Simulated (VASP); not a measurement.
# Ba2Zn in VASP: reference runs

How does Ba2Zn come out in PBE? The cell is run as given.

All numbers are computed with VASP 6.6.1; they aren't measurements. Logs are shortened: lines on timing, memory, paths and dates and some standing lists are left out, and cuts for length are marked.

### 1 The cell of the first run

The cell holds a slab with vacuum, 6 atoms: a = 4.151 Å, b = 4.151 Å, c = 26.454 Å, α = 90.00°, β = 90.00°, γ = 90.00°.

### 2 Single point, PBE (the (0 0 1) slab of Ba2Zn, cut from the database cell, not relaxed)

INCAR reads:

```
SYSTEM = Ba2Zn
PREC = Accurate ; ENCUT = 520
EDIFF = 1E-7 ; ISMEAR = -1
SIGMA = 0.05 ; LREAL = .FALSE.
LASPH = .TRUE. ; NELM = 100
ALGO = Normal ; ISIF = 2
LWAVE = .FALSE. ; LCHARG = .FALSE.
LDIPOL = .TRUE. ; IDIPOL = 3
DIPOL = 0.5 0.5 0.500 ; GGA = PE
NBANDS = 41
```

KPOINTS reads:

```
regular mesh
0
G
  7 7 1
  0 0 0
```

POSCAR reads:

```
Ba2Zn
1.0
    4.1508984700      0.0000000000      0.0000000000
    0.0000000000      4.1508984700      0.0000000000
    0.0000000000      0.0000000000     26.4540177685
Ba Zn
4 2
Direct
    0.0000000000      0.0000000000      0.2835108098
    0.0000000000      0.0000000000      0.4285888249
    0.5000000000      0.5000000000      0.5714111751
    0.5000000000      0.5000000000      0.7164891902
    0.5000000000      0.5000000000      0.3560498173
    0.0000000000      0.0000000000      0.6439501827
```

Potentials or basis: VASP PAW PBE potentials, release 64 (Ba_sv, Zn).

Started as:

```bash
cat potpaw_PBE.64/Ba_sv/POTCAR potpaw_PBE.64/Zn/POTCAR > POTCAR
mpirun -np 1 vasp_std > vasp.out
```

OUTCAR:

```text
SYSTEM = Ba2Zn
   PREC = Accurate
   ENCUT = 520
   EDIFF = 1E-7
   ISMEAR = -1
   LREAL = .FALSE.
   LASPH = .TRUE.
   NELM = 100
   ISIF = 2
   GGA = PE

 ion  position               nearest neighbor table
   1  0.000  0.000  0.284-   5 3.51   5 3.51   5 3.51   5 3.51   2 3.84
   2  0.000  0.000  0.429-   5 3.51   5 3.51   5 3.51   5 3.51   1 3.84
   3  0.500  0.500  0.571-   6 3.51   6 3.51   6 3.51   6 3.51   4 3.84
   4  0.500  0.500  0.716-   6 3.51   6 3.51   6 3.51   6 3.51   3 3.84
   5  0.500  0.500  0.356-   1 3.51   1 3.51   1 3.51   1 3.51   2 3.51   2 3.51   2 3.51   2 3.51

   6  0.000  0.000  0.644-   4 3.51   4 3.51   4 3.51   4 3.51   3 3.51   3 3.51   3 3.51   3 3.51

  LATTYP: Found a simple tetragonal cell.
 ALAT       =     4.1508984700
 C/A-ratio  =     6.3730823482

  Lattice vectors:

 A1 = (   4.1508984700,   0.0000000000,   0.0000000000)
 A2 = (   0.0000000000,   4.1508984700,   0.0000000000)
 A3 = (   0.0000000000,   0.0000000000,  26.4540177685)

Analysis of symmetry for initial positions (statically):
=====================================================================
 Subroutine PRICEL returns:
 Original cell was already a primitive cell.

 Routine SETGRP: Setting up the symmetry group for a
 simple tetragonal supercell.

 Subroutine GETGRP returns: Found 16 space group operations
 (whereof  8 operations were pure point group operations)
 out of a pool of 16 trial point group operations.

The static configuration has the point symmetry C_4v.
 The point group associated with its full space group is D_4h.

Analysis of symmetry for dynamics (positions and initial velocities):
=====================================================================
 Subroutine PRICEL returns:
 Original cell was already a primitive cell.

 Routine SETGRP: Setting up the symmetry group for a
 simple tetragonal supercell.

 Subroutine GETGRP returns: Found 16 space group operations
 (whereof  8 operations were pure point group operations)
 out of a pool of 16 trial point group operations.

The dynamic configuration has the point symmetry C_4v.
 The point group associated with its full space group is D_4h.

 Subroutine INISYM returns: Found 16 space group operations
 (whereof  8 operations are pure point group operations),
 and found     1 'primitive' translations

----------------------------------------------------------------------------------------
[... 95 lines left out ...]
   TEBEG  =    0.0;   TEEND  =   0.0 temperature during run
   PSTRESS=    0.0 pullay stress
   NELECT =      64.0000    total number of electrons
   NUPDOWN=      -1.0000    fix difference up-down
   EMIN   =  10.00;   EMAX   =-10.00  energy-range for DOS
   EFERMI =   0.00;   METHOD = LEGACY
   ISMEAR =    -1;   SIGMA  =   0.05  broadening in eV -4-tet -1-fermi 0-gaus
   EFERMI_NEDOS =   21; number of points for ismear=-14 and -15
   IALGO  =     38    algorithm
   IMIX   =      4    mixing-type and parameters
     AMIX     =   0.40;   BMIX     =  1.00
     AMIX_MAG =   1.60;   BMIX_MAG =  1.00
  volume/ion in A,a.u.               =      75.97       512.65
  Fermi-wavevector in a.u.,A,eV,Ry     =   0.850895  1.607959  9.850932  0.724023
  Thomas-Fermi vector in A             =   1.966944
   LORBIT       =      0    0 simple, 1 ext, 2 COOP (PROOUT), +10 PAW based schemes
   GGA     = PE    functional components
   LHFCALC =     F    Hartree Fock is set to
   AEXX    =    0.0000 exact exchange contribution
   IVDW    =     0    specifies the selected vdW correction
   LEPSILON=     F    determine dielectric tensor
   LRPA    =     F    only Hartree local field effects (RPA)
 non-spin polarized calculation
  energy-cutoff  :      520.00
  volume of cell :      455.80
 maximum number of plane-waves:     12306
 NGX is ok and might be reduce to    32
   NGX = 15   NGY = 15   NGZ = 99

 dipolmoment           0.000000      0.000000     -0.000000 electrons x Angstroem

 number of electron      63.9999959 magnetization

 dipolmoment           0.000000      0.000000      0.000000 electrons x Angstroem

 Free energy of the ion-electron system (eV)
  ---------------------------------------------------
  ext. energy  EPLUGINS =         0.00000000
  ---------------------------------------------------
  free energy    TOTEN  =       -10.14872471 eV

  energy without entropy =      -10.09778849  energy(sigma->0) =      -10.12325660

 E-fermi :   0.0923     XC(G=0):  -5.2493

 val. band max:        0.0842172160   @ k =   0.4286   0.1429   0.0000
 cond. band min:       0.1057474832   @ k =   0.2857   0.2857   0.0000
 fundamental gap:      0.0215302672
 Fermi energy:         0.0922700739

 k-point     1 :       0.0000    0.0000    0.0000
  band No.  band energies     occupation
      1     -28.7718      2.00000
      2     -28.7718      2.00000
      3     -28.4821      2.00000
      4     -28.4711      2.00000
      5     -14.2300      2.00000
      6     -14.2023      2.00000
[... 429 lines left out ...]
     40       2.3714      0.00000
     41       2.4760      0.00000

------------------------ aborting loop because EDIFF is reached ----------------------------------------

 vacuum level on the upper side and lower side of the slab       (xc-potential included)        -0.374        -0.374

  FORCE on cell =-STRESS in cart. coord.  units (eV):
  Direction    XX          YY          ZZ          XY          YZ          ZX
  --------------------------------------------------------------------------------------
  -------------------------------------------------------------------------------------
  Total       -0.1463187     -0.1463187      0.0530654      0.0000000     -0.0000000      0.0000000
  in kB       -0.5143213     -0.5143213      0.1865290      0.0000000     -0.0000000      0.0000000
  external PRESSURE =      -0.2807045 kB  Pullay stress =       0.0000000 kB

 VOLUME and BASIS-vectors are now :
 -----------------------------------------------------------------------------
  energy-cutoff  :      520.00
  volume of cell :      455.80
      direct lattice vectors                 reciprocal lattice vectors
     4.150898470  0.000000000  0.000000000     0.240911698  0.000000000  0.000000000
     0.000000000  4.150898470  0.000000000     0.000000000  0.240911698  0.000000000
     0.000000000  0.000000000 26.454017769     0.000000000  0.000000000  0.037801441

 POSITION                                       TOTAL-FORCE (eV/Angst)
 -----------------------------------------------------------------------------------
      0.00000      0.00000      7.50000        -0.000000      0.000000      0.022112
      0.00000      0.00000     11.33790        -0.000000      0.000000      0.069331
      2.07545      2.07545     15.11612        -0.000000     -0.000000     -0.069331
      2.07545      2.07545     18.95402        -0.000000     -0.000000     -0.022112
      2.07545      2.07545      9.41895         0.000000      0.000000     -0.076247
      0.00000      0.00000     17.03507        -0.000000      0.000000      0.076247
 -----------------------------------------------------------------------------------
    total drift:                                0.000000     -0.000000      0.000000

  FREE ENERGIE OF THE ION-ELECTRON SYSTEM (eV)
  ---------------------------------------------------
  free  energy   TOTEN  =       -10.1487247100 eV

  energy  without entropy=      -10.0977884883  energy(sigma->0) =      -10.12325660

 vacuum level on the upper side and lower side of the slab         2.282         2.282
```

OSZICAR:

```text
N       E                     dE             d eps       ncg     rms          rms(c)
DAV:   1     0.555270617307E+03    0.55527E+03   -0.25737E+04   844   0.131E+03
DAV:   2     0.631361779936E+02   -0.49213E+03   -0.47962E+03  1038   0.300E+02
DAV:   3    -0.865773059058E+01   -0.71794E+02   -0.71260E+02  1117   0.119E+02
DAV:   4    -0.115016884247E+02   -0.28440E+01   -0.28180E+01  1158   0.211E+01
[... 13 lines left out ...]
DAV:  18    -0.101486905475E+02   -0.72416E-04   -0.21489E-05   832   0.782E-03    0.239E-03
DAV:  19    -0.101487209556E+02   -0.30408E-04   -0.79346E-06   920   0.635E-03    0.724E-04
DAV:  20    -0.101487241819E+02   -0.32263E-05   -0.11802E-06   712   0.218E-03    0.470E-04
DAV:  21    -0.101487246415E+02   -0.45958E-06   -0.21594E-07   720   0.114E-03    0.182E-04
DAV:  22    -0.101487247100E+02   -0.68471E-07   -0.28947E-08   712   0.492E-04
   1 F= -.10148725E+02 E0= -.10123257E+02  d E =-.509362E-01
```

It took 2.5 min on 1 thread of Intel Xeon Platinum 8559C (Emerald Rapids), shared host; peak memory 0.54 GiB.

Results:

```yaml
Free_energy: -10.1487 eV
Largest_force: 0.076 eV/Å
Band_gap_on_the_k_mesh: none (metal or under the smearing width)
```

Forces in eV/Å, atoms in the order of the input:
```
Ba   0.000  0.000  0.022
Ba   0.000  0.000  0.069
Ba   0.000  0.000 -0.069
Ba   0.000  0.000 -0.022
Zn   0.000  0.000 -0.076
Zn   0.000  0.000  0.076
```

Levels at points of the mesh, in eV from the Fermi level:
```csv
k point,band 28,band 29,band 30,band 31,band 32,band 33,band 34,band 35
"(0.00, 0.00, 0.00)",-4.47,-1.95,-1.57,-0.24,0.20,0.37,0.48,0.56
```

Spin-orbit coupling is left out, which matters for the levels of Ba.
